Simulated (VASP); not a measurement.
# ZrPbO3 (Pm-3m) in VASP: single point with LDA

Aim: the single point of ZrPbO3 with LDA.

Program: VASP 6.6.1. These are calculated values, not measurements. Logs are shortened: lines on timing, memory, paths and dates and some standing lists are left out, and cuts for length are marked.

**1. The cell of the first run**

The structure is cubic, space group Pm-3m (No. 221). The conventional cell has a = 4.209 Å, b = 4.209 Å, c = 4.209 Å, α = 90.00°, β = 90.00°, γ = 90.00°. Within 2.8 Å of Zr (site symmetry m-3m) lie 6 O at 2.10 Å. Within 3.9 Å of Pb (site symmetry m-3m) lie 12 O at 2.98 Å and 8 Zr at 3.65 Å. O (site symmetry 4/mmm) has 2 Zr at 2.10 Å within 2.8 Å.

**2. Single point, LDA**

The input, INCAR:

```
PREC = Accurate
ENCUT = 600
EDIFF = 1E-6
ISMEAR = 0
SIGMA = 0.02
LREAL = False
LASPH = True
NELM = 120
ALGO = Normal
ISIF = 2
LWAVE = False
LCHARG = False
GGA = CA
NBANDS = 30
GGA_COMPAT = False
```

The input, KPOINTS:

```
regular mesh
0
Gamma
  6 6 6
```

The input, POSCAR:

```
ZrPbO3
1.0
    4.2089330000      0.0000000000      0.0000000000
    0.0000000000      4.2089330000      0.0000000000
    0.0000000000      0.0000000000      4.2089330000
Zr Pb O
1 1 3
Direct
    0.0000000000      0.0000000000      0.0000000000
    0.5000000000      0.5000000000      0.5000000000
    0.5000000000      0.0000000000      0.0000000000
    0.0000000000      0.0000000000      0.5000000000
    0.0000000000      0.5000000000      0.0000000000
```

Potentials or basis: VASP PAW LDA potentials, release 64 (Zr_sv, Pb_d, O).

Run with:

```console
> cat potpaw_LDA.64/Zr_sv/POTCAR potpaw_LDA.64/Pb_d/POTCAR potpaw_LDA.64/O/POTCAR > POTCAR
> mpirun -np 1 vasp_std > vasp.out
```

OUTCAR:

```text
PREC = Accurate
   ENCUT = 600
   EDIFF = 1E-6
   ISMEAR = 0
   LREAL = False
   LASPH = True
   NELM = 120
   ISIF = 2
   GGA = CA

 ion  position               nearest neighbor table
   1  0.000  0.000  0.000-   3 2.10   4 2.10   5 2.10   4 2.10   5 2.10   3 2.10   2 3.65   2 3.65
                             2 3.65   2 3.65   2 3.65   2 3.65   2 3.65   2 3.65
   2  0.500  0.500  0.500-   3 2.98   4 2.98   5 2.98   3 2.98   5 2.98   3 2.98   4 2.98   3 2.98
                             4 2.98   5 2.98   5 2.98   4 2.98   1 3.65   1 3.65   1 3.65   1 3.65
   3  0.500  0.000  0.000-   1 2.10   1 2.10   2 2.98   2 2.98   2 2.98   2 2.98
   4  0.000  0.000  0.500-   1 2.10   1 2.10   2 2.98   2 2.98   2 2.98   2 2.98
   5  0.000  0.500  0.000-   1 2.10   1 2.10   2 2.98   2 2.98   2 2.98   2 2.98

  LATTYP: Found a simple cubic cell.
 ALAT       =     4.2089330000

  Lattice vectors:

 A1 = (   4.2089330000,   0.0000000000,   0.0000000000)
 A2 = (   0.0000000000,   4.2089330000,   0.0000000000)
 A3 = (   0.0000000000,   0.0000000000,   4.2089330000)

Analysis of symmetry for initial positions (statically):
=====================================================================
 Subroutine PRICEL returns:
 Original cell was already a primitive cell.

 Routine SETGRP: Setting up the symmetry group for a
 simple cubic supercell.

 Subroutine GETGRP returns: Found 48 space group operations
 (whereof 48 operations were pure point group operations)
 out of a pool of 48 trial point group operations.

The static configuration has the point symmetry O_h .

Analysis of symmetry for dynamics (positions and initial velocities):
=====================================================================
 Subroutine PRICEL returns:
 Original cell was already a primitive cell.

 Routine SETGRP: Setting up the symmetry group for a
 simple cubic supercell.

 Subroutine GETGRP returns: Found 48 space group operations
 (whereof 48 operations were pure point group operations)
 out of a pool of 48 trial point group operations.

The dynamic configuration has the point symmetry O_h .

 Subroutine INISYM returns: Found 48 space group operations
 (whereof 48 operations are pure point group operations),
 and found     1 'primitive' translations

----------------------------------------------------------------------------------------

                                     Primitive cell

  volume of cell :      74.5617

  direct lattice vectors                    reciprocal lattice vectors
     4.208933000  0.000000000  0.000000000     0.237589907  0.000000000  0.000000000
     0.000000000  4.208933000  0.000000000     0.000000000  0.237589907  0.000000000
     0.000000000  0.000000000  4.208933000     0.000000000  0.000000000  0.237589907

  length of vectors
     4.208933000  4.208933000  4.208933000     0.237589907  0.237589907  0.237589907

  position of ions in fractional coordinates (direct lattice)
     0.000000000  0.000000000  0.000000000
     0.500000000  0.500000000  0.500000000
     0.500000000  0.000000000  0.000000000
     0.000000000  0.000000000  0.500000000
     0.000000000  0.500000000  0.000000000

  ion indices of the primitive-cell ions
   primitive index   ion index
                 1           1
                 2           2
                 3           3
                 4           4
                 5           5

----------------------------------------------------------------------------------------

 KPOINTS: regular mesh

Automatic generation of k-mesh.
 Grid dimensions read from file:
 generate k-points for:    6    6    6

 Generating k-lattice:

  Cartesian coordinates                     Fractional coordinates (reciprocal lattice)
     0.039598318  0.000000000  0.000000000     0.166666667  0.000000000  0.000000000
     0.000000000  0.039598318  0.000000000     0.000000000  0.166666667  0.000000000
     0.000000000  0.000000000  0.039598318     0.000000000  0.000000000  0.166666667

  Length of vectors
     0.039598318  0.039598318  0.039598318

  Shift w.r.t. Gamma in fractional coordinates (k-lattice)
     0.000000000  0.000000000  0.000000000

 Subroutine IBZKPT returns following result:
 ===========================================

 Found     20 irreducible k-points:

 Following reciprocal coordinates:
            Coordinates               Weight
  0.000000  0.000000  0.000000      1.000000
  0.166667  0.000000  0.000000      6.000000
  0.333333  0.000000  0.000000      6.000000
  0.500000  0.000000  0.000000      3.000000
  0.166667  0.166667  0.000000     12.000000
  0.333333  0.166667  0.000000     24.000000
[... 12 lines left out ...]
  0.500000  0.500000  0.333333      6.000000
  0.500000  0.500000  0.500000      1.000000
   k-points           NKPTS =     20   k-points in BZ     NKDIM =     20   number of bands    NBANDS=     30
   number of dos      NEDOS =    301   number of ions     NIONS =      5
   total plane-waves  NPLWV =  46656
   dimension x,y,z NGX =    36 NGY =   36 NGZ =   36
   dimension x,y,z NGXF=    72 NGYF=   72 NGZF=   72
   ions per type =               1   1   3
   NGX,Y,Z   is equivalent  to a cutoff of  14.22, 14.22, 14.22 a.u.
   NGXF,Y,Z  is equivalent  to a cutoff of  28.44, 28.44, 28.44 a.u.
 SYSTEM =  unknown system
   PREC   = accura    normal or accurate (medium, high low for compatibility)
   ISTART =      0    job   : 0-new  1-cont  2-samecut
   ICHARG =      2    charge: 1-file 2-atom 10-const
   ISPIN  =      1    spin polarized calculation?
   LNONCOLLINEAR =      F non collinear calculations
   LSORBIT =      F    spin-orbit coupling
   LASPH  =      T    aspherical Exc in radial PAW
   ENCUT  =  600.0 eV  44.10 Ry    6.64 a.u.   8.41  8.41  8.41*2*pi/ulx,y,z
   NELM   =    120;   NELMIN=  2; NELMDL= -5     # of ELM steps
   EDIFF  = 0.1E-05   stopping-criterion for ELM
   LREAL  =      F    real-space projection
   EDIFFG = 0.1E-04   stopping-criterion for IOM
   NSW    =      0    number of steps for IOM
   IBRION =     -1    ionic relax: 0-MD 1-quasi-New 2-CG
   NFREE  =      0    steps in history (QN), initial steepest desc. (CG)
   ISIF   =      2    stress and relaxation
   ISYM   =      2    0-nonsym 1-usesym 2-fastsym
   POTIM  = 0.5000    time-step for ionic-motion
   TEBEG  =    0.0;   TEEND  =   0.0 temperature during run
   PSTRESS=    0.0 pullay stress
   NELECT =      44.0000    total number of electrons
   NUPDOWN=      -1.0000    fix difference up-down
   EMIN   =  10.00;   EMAX   =-10.00  energy-range for DOS
   EFERMI =   0.00;   METHOD = LEGACY
   ISMEAR =     0;   SIGMA  =   0.02  broadening in eV -4-tet -1-fermi 0-gaus
   EFERMI_NEDOS =   21; number of points for ismear=-14 and -15
   IALGO  =     38    algorithm
   IMIX   =      4    mixing-type and parameters
     AMIX     =   0.40;   BMIX     =  1.00
     AMIX_MAG =   1.60;   BMIX_MAG =  1.00
  volume/ion in A,a.u.               =      14.91       100.63
  Fermi-wavevector in a.u.,A,eV,Ry     =   1.373158  2.594892 25.654625  1.885562
  Thomas-Fermi vector in A             =   2.498700
   LORBIT       =      0    0 simple, 1 ext, 2 COOP (PROOUT), +10 PAW based schemes
   GGA     = CA    functional components
   LHFCALC =     F    Hartree Fock is set to
   AEXX    =    0.0000 exact exchange contribution
   IVDW    =     0    specifies the selected vdW correction
   LEPSILON=     F    determine dielectric tensor
   LRPA    =     F    only Hartree local field effects (RPA)
 non-spin polarized calculation
 Gauss-broadening in eV      SIGMA  =   0.02
  energy-cutoff  :      600.00
  volume of cell :       74.56
 maximum number of plane-waves:      2517
 NGX is ok and might be reduce to    36
   NGX = 17   NGY = 17   NGZ = 17

 number of electron      44.0000012 magnetization

 Free energy of the ion-electron system (eV)
  ---------------------------------------------------
  ext. energy  EPLUGINS =         0.00000000
  ---------------------------------------------------
  free energy    TOTEN  =       -42.99308442 eV

  energy without entropy =      -42.99308442  energy(sigma->0) =      -42.99308442

 E-fermi :   5.0140     XC(G=0): -11.2525

 val. band max:        4.7868428791   @ k =   0.5000   0.5000   0.0000
 cond. band min:       6.9541916909   @ k =   0.5000   0.0000   0.0000
 fundamental gap:      2.1673488118
 Fermi energy:         5.0140396900

 k-point     1 :       0.0000    0.0000    0.0000
  band No.  band energies     occupation
      1     -42.0357      2.00000
      2     -20.3377      2.00000
      3     -20.3377      2.00000
      4     -20.3377      2.00000
      5     -11.5774      2.00000
      6     -11.3060      2.00000
[... 22 lines left out ...]
     29      11.9708      0.00000
     30      11.9708      0.00000

 k-point     2 :       0.1667    0.0000    0.0000
  band No.  band energies     occupation
      1     -42.0350      2.00000
      2     -20.3978      2.00000
      3     -20.3363      2.00000
      4     -20.3363      2.00000
      5     -11.4764      2.00000
      6     -11.2637      2.00000
[... 22 lines left out ...]
     29      12.0069      0.00000
     30      12.8234      0.00000

 k-point     3 :       0.3333    0.0000    0.0000
  band No.  band energies     occupation
      1     -42.0334      2.00000
      2     -20.5133      2.00000
      3     -20.3334      2.00000
      4     -20.3334      2.00000
      5     -11.3480      2.00000
      6     -11.1480      2.00000
[... 22 lines left out ...]
     29      12.0606      0.00000
     30      14.0290      0.00000

 k-point     4 :       0.5000    0.0000    0.0000
  band No.  band energies     occupation
      1     -42.0326      2.00000
      2     -20.5688      2.00000
      3     -20.3320      2.00000
      4     -20.3320      2.00000
      5     -11.2946      2.00000
      6     -11.0314      2.00000
[... 22 lines left out ...]
     29      12.0810      0.00000
     30      14.4525      0.00000

 k-point     5 :       0.1667    0.1667    0.0000
  band No.  band energies     occupation
      1     -42.0342      2.00000
      2     -20.3971      2.00000
      3     -20.3953      2.00000
      4     -20.3348      2.00000
      5     -11.3880      2.00000
      6     -11.1858      2.00000
[... 22 lines left out ...]
     29      12.4204      0.00000
     30      13.2660      0.00000
[... 394 lines left out ...]
     29      15.3843      0.00000
     30      15.3843      0.00000

 k-point    18 :       0.5000    0.3333    0.3333
  band No.  band energies     occupation
      1     -42.0280      2.00000
      2     -20.5570      2.00000
      3     -20.5007      2.00000
      4     -20.5001      2.00000
      5     -11.1576      2.00000
      6     -11.1277      2.00000
[... 22 lines left out ...]
     29      15.0955      0.00000
     30      16.0265      0.00000

 k-point    19 :       0.5000    0.5000    0.3333
  band No.  band energies     occupation
      1     -42.0272      2.00000
      2     -20.5552      2.00000
      3     -20.5552      2.00000
      4     -20.4988      2.00000
      5     -11.1818      2.00000
      6     -11.0987      2.00000
[... 22 lines left out ...]
     29      14.8864      0.00000
     30      15.9352      0.00000

 k-point    20 :       0.5000    0.5000    0.5000
  band No.  band energies     occupation
      1     -42.0265      2.00000
      2     -20.5536      2.00000
      3     -20.5536      2.00000
      4     -20.5536      2.00000
      5     -11.1303      2.00000
      6     -11.1303      2.00000
[... 22 lines left out ...]
     29      14.9104      0.00000
     30      14.9104      0.00000

------------------------ aborting loop because EDIFF is reached ----------------------------------------

  FORCE on cell =-STRESS in cart. coord.  units (eV):
  Direction    XX          YY          ZZ          XY          YZ          ZX
  --------------------------------------------------------------------------------------
  -------------------------------------------------------------------------------------
  Total       -5.0879495     -5.0879495     -5.0879495      0.0000000      0.0000000     -0.0000000
  in kB     -109.3294947   -109.3294947   -109.3294947      0.0000000      0.0000000     -0.0000000
  external PRESSURE =    -109.3294947 kB  Pullay stress =       0.0000000 kB

 VOLUME and BASIS-vectors are now :
 -----------------------------------------------------------------------------
  energy-cutoff  :      600.00
  volume of cell :       74.56
      direct lattice vectors                 reciprocal lattice vectors
     4.208933000  0.000000000  0.000000000     0.237589907  0.000000000  0.000000000
     0.000000000  4.208933000  0.000000000     0.000000000  0.237589907  0.000000000
     0.000000000  0.000000000  4.208933000     0.000000000  0.000000000  0.237589907

 POSITION                                       TOTAL-FORCE (eV/Angst)
 -----------------------------------------------------------------------------------
      0.00000      0.00000      0.00000         0.000000      0.000000      0.000000
      2.10447      2.10447      2.10447         0.000000      0.000000      0.000000
      2.10447      0.00000      0.00000         0.000000      0.000000      0.000000
      0.00000      0.00000      2.10447         0.000000      0.000000      0.000000
      0.00000      2.10447      0.00000         0.000000      0.000000      0.000000
 -----------------------------------------------------------------------------------
    total drift:                                0.000000      0.000000     -0.000000

  FREE ENERGIE OF THE ION-ELECTRON SYSTEM (eV)
  ---------------------------------------------------
  free  energy   TOTEN  =       -42.9930844177 eV

  energy  without entropy=      -42.9930844177  energy(sigma->0) =      -42.99308442
```

Run time: 30 s. Hardware: 1 thread of Intel Xeon (Emerald Rapids), shared host; peak memory 0.2 GiB.

Results:

- Free energy: -42.9931 eV
- Pressure: -10.9 GPa
- Band gap on the k mesh: 2.17 eV (least direct gap 2.31 eV)

Caveat: the cell stands under tension; spin-orbit coupling is left out, which moves the levels of the heavy elements.
